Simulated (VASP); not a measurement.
# Ga2Os (Fddd) in VASP: a series of runs

Ga2Os is run at these levels: PBEsol; tasks: single point.

Everything below comes from runs of VASP 6.6.1. Logs are shortened: lines on timing, memory, paths and dates and some standing lists are left out, and cuts for length are marked.

**1. The cell of the first run**

It takes space group Fddd (No. 70, orthorhombic). Conventional cell: a = 4.675 Å, b = 8.121 Å, c = 8.652 Å, α = 90.00°, β = 90.00°, γ = 90.00°. Within 3.4 Å of Ga (site symmetry 2) lie 5 Os at 2.55 to 2.70 Å and 9 Ga at 2.55 to 3.19 Å. Within 3.4 Å of Os (site symmetry 222) lie 10 Ga at 2.55 to 2.70 Å and 4 Os at 3.19 Å.

**2. Single point, PBEsol**

INCAR

```
ALGO     = Normal         # electronic algorithm
EDIFF    = 1E-7           # SCF threshold, eV
ENCUT    = 520            # plane-wave cutoff, eV
GGA      = PS             # functional
ISIF     = 2              # what is computed and relaxed
ISMEAR   = 0              # smearing method
LASPH    = True           # aspherical terms in the spheres
LCHARG   = False          # write CHGCAR
LREAL    = False          # projectors in reciprocal space
LWAVE    = False          # write WAVECAR
NBANDS   = 43             # bands
NELM     = 100            # most SCF steps
PREC     = Accurate       # precision mode
SIGMA    = 0.02           # smearing width, eV
```

KPOINTS

```
k-points
0
Gamma
  8 8 8
```

POSCAR

```
Ga2Os
1.0
    0.0000000000      4.0603633687      4.3259972114
    2.3374377336      0.0000000000      4.3259972114
    2.3374377336      4.0603633687      0.0000000000
Ga Os
4 2
Direct
    0.0830106160      0.4169893840      0.0830106160
    0.4169893840      0.0830106160      0.4169893840
    0.1669893840      0.8330106160      0.1669893840
    0.8330106160      0.1669893840      0.8330106160
    0.7500000000      0.7500000000      0.7500000000
    0.5000000000      0.5000000000      0.5000000000
```

Potentials or basis: VASP PAW PBE potentials, release 64 (Ga_d, Os).

The run is started by

```bash
cat potpaw_PBE.64/Ga_d/POTCAR potpaw_PBE.64/Os/POTCAR > POTCAR
mpirun -np 1 vasp_std > vasp.out
```

OUTCAR:

```text
EDIFF = 1E-7
   ENCUT = 520
   GGA = PS
   ISIF = 2
   ISMEAR = 0
   LASPH = True
   LREAL = False
   NELM = 100
   PREC = Accurate

 ion  position               nearest neighbor table
   1  0.083  0.417  0.083-   6 2.55   6 2.55   3 2.55   3 2.55   2 2.70   2 2.70   5 2.70   5 2.70
                             5 2.70   2 2.71
   2  0.417  0.083  0.417-   6 2.55   6 2.55   4 2.55   4 2.55   1 2.70   1 2.70   5 2.70   5 2.70
                             5 2.70   1 2.71
   3  0.167  0.833  0.167-   5 2.55   5 2.55   1 2.55   1 2.55   4 2.70   4 2.70   6 2.70   6 2.70
                             6 2.70   4 2.71
   4  0.833  0.167  0.833-   5 2.55   5 2.55   2 2.55   2 2.55   3 2.70   3 2.70   6 2.70   6 2.70
                             6 2.70   3 2.71
   5  0.750  0.750  0.750-   4 2.55   3 2.55   4 2.55   3 2.55   2 2.70   2 2.70   1 2.70   1 2.70
                             1 2.70   2 2.70   6 3.19   6 3.19   6 3.19   6 3.19
   6  0.500  0.500  0.500-   1 2.55   2 2.55   1 2.55   2 2.55   3 2.70   3 2.70   4 2.70   4 2.70
                             3 2.70   4 2.70   5 3.19   5 3.19   5 3.19   5 3.19

  LATTYP: Found a face centered orthorhombic cell.
 ALAT       =     4.6748754672
 B/A-ratio  =     1.7371001205
 C/A-ratio  =     1.8507432943

  Lattice vectors:

 A1 = (   0.0000000000,   4.0603633687,   4.3259972114)
 A2 = (   2.3374377336,   0.0000000000,   4.3259972114)
 A3 = (   2.3374377336,   4.0603633687,   0.0000000000)

Analysis of symmetry for initial positions (statically):
=====================================================================
 Subroutine PRICEL returns:
 Original cell was already a primitive cell.

 Routine SETGRP: Setting up the symmetry group for a
 face centered orthorhombic supercell.

 Subroutine GETGRP returns: Found  8 space group operations
 (whereof  4 operations were pure point group operations)
 out of a pool of  8 trial point group operations.

The static configuration has the point symmetry D_2 .
 The point group associated with its full space group is D_2h.

Analysis of symmetry for dynamics (positions and initial velocities):
=====================================================================
 Subroutine PRICEL returns:
 Original cell was already a primitive cell.

 Routine SETGRP: Setting up the symmetry group for a
 face centered orthorhombic supercell.

 Subroutine GETGRP returns: Found  8 space group operations
 (whereof  4 operations were pure point group operations)
 out of a pool of  8 trial point group operations.

The dynamic configuration has the point symmetry D_2 .
 The point group associated with its full space group is D_2h.

 Subroutine INISYM returns: Found  8 space group operations
 (whereof  4 operations are pure point group operations),
 and found     1 'primitive' translations

----------------------------------------------------------------------------------------

                                     Primitive cell

  volume of cell :      82.1148

  direct lattice vectors                    reciprocal lattice vectors
     0.000000000  4.060363369  4.325997211    -0.213909441  0.123141688  0.115580287
     2.337437734  0.000000000  4.325997211     0.213909441 -0.123141688  0.115580287
     2.337437734  4.060363369  0.000000000     0.213909441  0.123141688 -0.115580287

  length of vectors
     5.933026425  4.917099453  4.685100409     0.272543441  0.272543441  0.272543441

  position of ions in fractional coordinates (direct lattice)
     0.083010616  0.416989384  0.083010616
     0.416989384  0.083010616  0.416989384
     0.166989384  0.833010616  0.166989384
     0.833010616  0.166989384  0.833010616
     0.750000000  0.750000000  0.750000000
     0.500000000  0.500000000  0.500000000

  ion indices of the primitive-cell ions
   primitive index   ion index
                 1           1
                 2           2
                 3           3
                 4           4
                 5           5
                 6           6

[... 49 lines left out ...]
   GGA     = PS    functional components
   LHFCALC =     F    Hartree Fock is set to
   AEXX    =    0.0000 exact exchange contribution
   IVDW    =     0    specifies the selected vdW correction
   LEPSILON=     F    determine dielectric tensor
   LRPA    =     F    only Hartree local field effects (RPA)
 non-spin polarized calculation
 Gauss-broadening in eV      SIGMA  =   0.02
  energy-cutoff  :      520.00
  volume of cell :       82.11
 maximum number of plane-waves:      2230
 NGX is ok and might be reduce to    48
   NGX = 23   NGY = 19   NGZ = 17

 number of electron      68.0000014 magnetization

 Free energy of the ion-electron system (eV)
  ---------------------------------------------------
  ext. energy  EPLUGINS =         0.00000000
  ---------------------------------------------------
  free energy    TOTEN  =       -39.08419961 eV

  energy without entropy =      -39.08419961  energy(sigma->0) =      -39.08419961

 E-fermi :   8.6882     XC(G=0): -13.3489

 val. band max:        8.5366066463   @ k =   0.0000   0.0000   0.0000
 cond. band min:       9.3032707746   @ k =  -0.1250   0.2500   0.2500
 fundamental gap:      0.7666641284
 Fermi energy:         8.6881601784

 k-point     1 :       0.0000    0.0000    0.0000
  band No.  band energies     occupation
      1      -6.5158      2.00000
      2      -6.4814      2.00000
      3      -6.4175      2.00000
      4      -6.3730      2.00000
      5      -6.2835      2.00000
      6      -6.2663      2.00000
[... 35 lines left out ...]
     42      12.5173      0.00000
     43      12.5209      0.00000

 k-point     2 :       0.1250    0.0000    0.0000
  band No.  band energies     occupation
      1      -6.5154      2.00000
      2      -6.4640      2.00000
      3      -6.4488      2.00000
      4      -6.3333      2.00000
      5      -6.3210      2.00000
      6      -6.2924      2.00000
[... 35 lines left out ...]
     42      13.6346      0.00000
     43      14.3064      0.00000

 k-point     3 :       0.2500    0.0000    0.0000
  band No.  band energies     occupation
      1      -6.5133      2.00000
      2      -6.4665      2.00000
      3      -6.4251      2.00000
      4      -6.3860      2.00000
      5      -6.3462      2.00000
      6      -6.3119      2.00000
[... 919 lines left out ...]
      6      -6.3153      2.00000
[... 35 lines left out ...]
     42      13.5361      0.00000
     43      14.7358      0.00000

 k-point    24 :       0.3750    0.0000    0.1250
  band No.  band energies     occupation
      1      -6.5117      2.00000
      2      -6.4734      2.00000
      3      -6.4269      2.00000
      4      -6.4227      2.00000
      5      -6.3418      2.00000
      6      -6.3266      2.00000
[... 35 lines left out ...]
     42      14.3503      0.00000
     43      16.2128      0.00000

 [... further k-points ...]
[... 5 lines left out ...]
  --------------------------------------------------------------------------------------
  -------------------------------------------------------------------------------------
  Total        2.7848631      2.8064559      2.8138228      0.0000000      0.0000000      0.0000000
  in kB       54.3366999     54.7580050     54.9017438      0.0000000      0.0000000      0.0000000
  external PRESSURE =      54.6654829 kB  Pullay stress =       0.0000000 kB

 VOLUME and BASIS-vectors are now :
 -----------------------------------------------------------------------------
  energy-cutoff  :      520.00
  volume of cell :       82.11
      direct lattice vectors                 reciprocal lattice vectors
     0.000000000  4.060363369  4.325997211    -0.213909441  0.123141688  0.115580287
     2.337437734  0.000000000  4.325997211     0.213909441 -0.123141688  0.115580287
     2.337437734  4.060363369  0.000000000     0.213909441  0.123141688 -0.115580287

 POSITION                                       TOTAL-FORCE (eV/Angst)
 -----------------------------------------------------------------------------------
      1.16872      0.67411      2.16300         0.000000      0.003195     -0.000000
      1.16872      3.38626      2.16300         0.000000     -0.003195     -0.000000
      2.33744      1.35608      4.32600        -0.000000     -0.003195      0.000000
      2.33744      6.76465      4.32600        -0.000000      0.003195      0.000000
      3.50616      6.09055      6.48900        -0.000000      0.000000      0.000000
      2.33744      4.06036      4.32600         0.000000      0.000000      0.000000
 -----------------------------------------------------------------------------------
    total drift:                               -0.000000     -0.000000      0.000000

  FREE ENERGIE OF THE ION-ELECTRON SYSTEM (eV)
  ---------------------------------------------------
  free  energy   TOTEN  =       -39.0841996147 eV

  energy  without entropy=      -39.0841996147  energy(sigma->0) =      -39.08419961
```

Run time: 6.8 min. Hardware: 1 thread of Intel Xeon Platinum 8488C (Sapphire Rapids), shared host; peak memory 0.42 GiB.

What came out:

| Item | Value |
| --- | --- |
| Free energy | -39.0842 eV |
| Pressure | 5.5 GPa |
| Largest force | 0.003 eV/Å |
| Band gap on the k mesh | 0.77 eV (least direct gap 0.95 eV) |

Forces on the atoms (eV/Å):
```
Ga   0.000  0.003  0.000
Ga   0.000 -0.003  0.000
Ga   0.000 -0.003  0.000
Ga   0.000  0.003  0.000
Os   0.000  0.000  0.000
Os   0.000  0.000  0.000
```

Levels at points of the mesh, in eV from the valence-band top:
```tsv
k point	band 31	band 32	band 33	band 34	band 35	band 36	band 37	band 38
(0.00, 0.00, 0.00)	-1.81	-1.60	-0.48	0.00	2.22	3.30	3.50	3.55
(0.50, 0.00, 0.00)	-2.12	-1.75	-0.52	-0.17	0.78	1.20	2.15	3.58
(0.50, 0.50, 0.00)	-1.39	-1.39	-1.07	-1.07	3.02	3.02	3.31	3.31
(0.50, 0.00, 0.50)	-2.28	-2.28	-0.65	-0.65	2.48	2.48	2.74	2.74
(0.00, 0.50, 0.50)	-2.24	-2.24	-0.86	-0.86	1.04	1.04	4.19	4.19
```

Caveat: the cell stands under pressure; the PAW data sets were made with another functional, which shifts forces and pressure a little; spin-orbit coupling is left out, which moves the levels of the heavy elements. A k mesh can miss the band edges.

**3. Single point, PBEsol**

This run uses another cell than the first one, of 13.88 Å³/atom.

INCAR

```
SYSTEM = Ga2Os
ALGO     = Normal         ! electronic algorithm
EDIFF    = 1E-6           ! SCF threshold, eV
ENCUT    = 520            ! plane-wave cutoff, eV
GGA      = PS             ! functional
ISIF     = 2              ! what is computed and relaxed
ISMEAR   = 0              ! smearing method
LASPH    = .TRUE.         ! aspherical terms in the spheres
LCHARG   = .FALSE.        ! write CHGCAR
LREAL    = .FALSE.        ! projectors in reciprocal space
LWAVE    = .FALSE.        ! write WAVECAR
NBANDS   = 43             ! bands
NELM     = 60             ! most SCF steps
PREC     = Accurate       ! precision mode
SIGMA    = 0.02           ! smearing width, eV
```

KPOINTS

```
k-points
0
G
  8 8 8
  0 0 0
```

POSCAR

```
Ga2Os
1.0
    0.0000000000      4.0863288689      4.3385603485
    2.3486550016      0.0000000000      4.3385603485
    2.3486550016      4.0863288689      0.0000000000
Ga Os
4 2
Direct
    0.0827930497      0.4172069503      0.0827930497
    0.4172069503      0.0827930497      0.4172069503
    0.1672069503      0.8327930497      0.1672069503
    0.8327930497      0.1672069503      0.8327930497
    0.7500000000      0.7500000000      0.7500000000
    0.5000000000      0.5000000000      0.5000000000
```

Potentials or basis: VASP PAW PBE potentials, release 64 (Ga_d, Os).

The run is started by

```bash
cat potpaw_PBE.64/Ga_d/POTCAR potpaw_PBE.64/Os/POTCAR > POTCAR
mpirun -np 1 vasp_std > vasp.out
```

It took 5.7 min on 1 thread of Intel Xeon Platinum 8488C (Sapphire Rapids), shared host; peak memory 0.42 GiB.

The run converged. Its results:

- Free energy: -39.1124 eV
- Pressure: 2.5 GPa
- Band gap on the k mesh: 0.75 eV (least direct gap 0.94 eV)

Forces on the atoms (eV/Å):
```
Ga   0.000  0.003  0.000
Ga   0.000 -0.003  0.000
Ga   0.000 -0.003  0.000
Ga   0.000  0.003  0.000
Os   0.000  0.000  0.000
Os   0.000  0.000  0.000
```

Stress tensor (GPa, compression positive):
```
2.43 0.00 0.00
0.00 2.47 0.00
0.00 0.00 2.53
```

Levels at points of the mesh, in eV from the valence-band top:
```tsv
k point	band 30	band 31	band 32	band 33	band 34	band 35	band 36	band 37	band 38	band 39
(0.00, 0.00, 0.00)	-3.02	-1.78	-1.61	-0.47	0.00	2.18	3.25	3.42	3.48	3.65
(0.50, 0.00, 0.00)	-2.11	-2.08	-1.71	-0.51	-0.17	0.77	1.19	2.09	3.54	4.60
(0.50, 0.50, 0.00)	-2.85	-1.38	-1.38	-1.04	-1.04	2.96	2.96	3.25	3.25	3.78
(0.50, 0.00, 0.50)	-2.80	-2.24	-2.24	-0.64	-0.64	2.44	2.44	2.70	2.70	3.57
(0.00, 0.50, 0.50)	-2.46	-2.20	-2.20	-0.84	-0.84	1.02	1.02	4.12	4.12	6.00
```

Caveat: the PAW data sets were made with another functional, which shifts forces and pressure a little; spin-orbit coupling is left out, which moves the levels of the heavy elements. A k mesh can miss the band edges.

**4. Single point, PBEsol**

This run uses another cell than the first one, of 12.91 Å³/atom.

INCAR

```
SYSTEM = Ga2Os
ALGO = Normal
EDIFF = 1E-6
ENCUT = 520
GGA = PS
ISIF = 2
ISMEAR = 0
LASPH = .True.
LCHARG = .True.
LELF = .True.
LREAL = .False.
LVHAR = .True.
LWAVE = .False.
NBANDS = 43
NELM = 80
PREC = Accurate
SIGMA = 0.02
```

KPOINTS

```
k-points
0
Gamma
  8 8 8
  0 0 0
```

POSCAR

```
Ga2Os
1.0
    0.0000000000      3.9578853277      4.2664576016
    2.2932996082      0.0000000000      4.2664576016
    2.2932996082      3.9578853277      0.0000000000
Ga Os
4 2
Direct
    0.0837656727      0.4162343273      0.0837656727
    0.4162343273      0.0837656727      0.4162343273
    0.1662343273      0.8337656727      0.1662343273
    0.8337656727      0.1662343273      0.8337656727
    0.7500000000      0.7500000000      0.7500000000
    0.5000000000      0.5000000000      0.5000000000
```

The run is started by

```bash
cat potpaw_PBE.64/Ga_d/POTCAR potpaw_PBE.64/Os/POTCAR > POTCAR
mpirun -np 1 vasp_std > vasp.out
```

Run time: 4.3 min. Hardware: 1 thread of Intel Xeon Platinum 8488C (Sapphire Rapids), shared host; peak memory 0.41 GiB.

Results (log left out):

* Free energy: -38.7151 eV
* Pressure: 20.8 GPa
* Largest force: 0.008 eV/Å
* Band gap on the k mesh: 0.84 eV (least direct gap 1.00 eV)

Forces in eV/Å, atoms in the order of the input:
```
Ga   0.000  0.008  0.000
Ga   0.000 -0.008  0.000
Ga   0.000 -0.008  0.000
Ga   0.000  0.008  0.000
Os   0.000  0.000  0.000
Os   0.000  0.000  0.000
```

Stress tensor (GPa, compression positive):
```
20.65  0.00  0.00
 0.00 20.80  0.00
 0.00  0.00 20.82
```

Levels at points of the mesh, in eV from the valence-band top:
| k point | band 30 | band 31 | band 32 | band 33 | band 34 | band 35 | band 36 | band 37 | band 38 | band 39 |
| --- | --- | --- | --- | --- | --- | --- | --- | --- | --- | --- |
| (0.00, 0.00, 0.00) | -3.37 | -1.92 | -1.56 | -0.51 | 0.00 | 2.45 | 3.51 | 3.80 | 3.82 | 4.13 |
| (0.50, 0.00, 0.00) | -2.28 | -2.27 | -1.91 | -0.55 | -0.15 | 0.85 | 1.25 | 2.42 | 3.78 | 4.97 |
| (0.50, 0.50, 0.00) | -2.99 | -1.43 | -1.43 | -1.18 | -1.18 | 3.30 | 3.30 | 3.55 | 3.55 | 4.38 |
| (0.50, 0.00, 0.50) | -3.07 | -2.44 | -2.44 | -0.68 | -0.68 | 2.66 | 2.66 | 2.97 | 2.97 | 4.01 |
| (0.00, 0.50, 0.50) | -2.68 | -2.41 | -2.41 | -0.93 | -0.93 | 1.12 | 1.12 | 4.53 | 4.53 | 6.37 |

Caveat: the cell stands under pressure; the PAW data sets were made with another functional, which shifts forces and pressure a little; spin-orbit coupling is left out, which moves the levels of the heavy elements. A k mesh can miss the band edges.

**5. Single point, PBEsol**

This run uses another cell than the first one, of 13.40 Å³/atom.

INCAR

```
ALGO = Normal
EDIFF = 1E-6
ENCUT = 520
GGA = PS
ISIF = 2
ISMEAR = 0
LASPH = T
LCHARG = F
LREAL = F
LWAVE = F
NBANDS = 43
NELM = 80
PREC = Accurate
SIGMA = 0.02
```

KPOINTS

```
k-points
0
Gamma
  8 8 8
```

POSCAR

```
Ga2Os
1.0
    0.0000000000      4.0221535752      4.3051162862
    2.3211110159      0.0000000000      4.3051162862
    2.3211110159      4.0221535752      0.0000000000
Ga Os
4 2
Direct
    0.0833030792      0.4166969208      0.0833030792
    0.4166969208      0.0833030792      0.4166969208
    0.1666969208      0.8333030792      0.1666969208
    0.8333030792      0.1666969208      0.8333030792
    0.7500000000      0.7500000000      0.7500000000
    0.5000000000      0.5000000000      0.5000000000
```

The run is started by

```bash
cat potpaw_PBE.64/Ga_d/POTCAR potpaw_PBE.64/Os/POTCAR > POTCAR
mpirun -np 1 vasp_std > vasp.out
```

Wall time 4.4 min (1 thread of Intel Xeon Platinum 8488C (Sapphire Rapids), shared host); peak memory 0.41 GiB.

The run converged. Its results:

| Property | Result |
| --- | --- |
| Free energy | -38.9983 eV |
| Pressure | 10.6 GPa |
| Largest force | 0.005 eV/Å |
| Band gap on the k mesh | 0.79 eV (least direct gap 0.97 eV) |

Forces on the atoms (eV/Å):
```
Ga   0.000  0.005  0.000
Ga   0.000 -0.005  0.000
Ga   0.000 -0.005  0.000
Ga   0.000  0.005  0.000
Os   0.000  0.000  0.000
Os   0.000  0.000  0.000
```

Stress tensor (GPa, compression positive):
```
10.52  0.00  0.00
 0.00 10.60  0.00
 0.00  0.00 10.61
```

Levels at points of the mesh, in eV from the valence-band top:
| k point | band 32 | band 33 | band 34 | band 35 | band 36 | band 37 |
| --- | --- | --- | --- | --- | --- | --- |
| (0.00, 0.00, 0.00) | -1.59 | -0.49 | 0.00 | 2.30 | 3.37 | 3.61 |
| (0.50, 0.00, 0.00) | -1.81 | -0.53 | -0.16 | 0.81 | 1.22 | 2.25 |
| (0.50, 0.50, 0.00) | -1.40 | -1.11 | -1.11 | 3.12 | 3.12 | 3.39 |
| (0.50, 0.00, 0.50) | -2.34 | -0.66 | -0.66 | 2.54 | 2.54 | 2.82 |
| (0.00, 0.50, 0.50) | -2.30 | -0.88 | -0.88 | 1.07 | 1.07 | 4.31 |

Caveat: the cell stands under pressure; the PAW data sets were made with another functional, which shifts forces and pressure a little; spin-orbit coupling is left out, which moves the levels of the heavy elements.

**6. The runs side by side**

```tsv
cell	gap on the mesh (eV)	pressure (GPa)
a = 5.933, b = 4.917, c = 4.685 Å, angles 76.3, 53.6, 50.1°, 6 atoms	0.77	5.5
a = 5.960, b = 4.933, c = 4.713 Å, angles 76.3, 53.5, 50.2°, 6 atoms	0.75	2.5
a = 5.820, b = 4.844, c = 4.574 Å, angles 76.3, 54.0, 49.8°, 6 atoms	0.84	20.8
a = 5.892, b = 4.891, c = 4.644 Å, angles 76.3, 53.8, 50.0°, 6 atoms	0.79	10.6
```

Alike in all rows: task single point; level PBEsol; potentials or basis VASP PAW PBE potentials, release 64 (Ga_d, Os); no spin polarisation; k mesh 8 × 8 × 8; cutoff (eV) 520; smearing gaussian 0.02 eV.

Caveats: the PAW data sets were made with another functional, which shifts forces and pressure a little; spin-orbit coupling is left out, which moves the levels of the heavy elements; the cell stands under pressure (at least some runs).

Absolute energies hang on the potentials; compare differences alone.
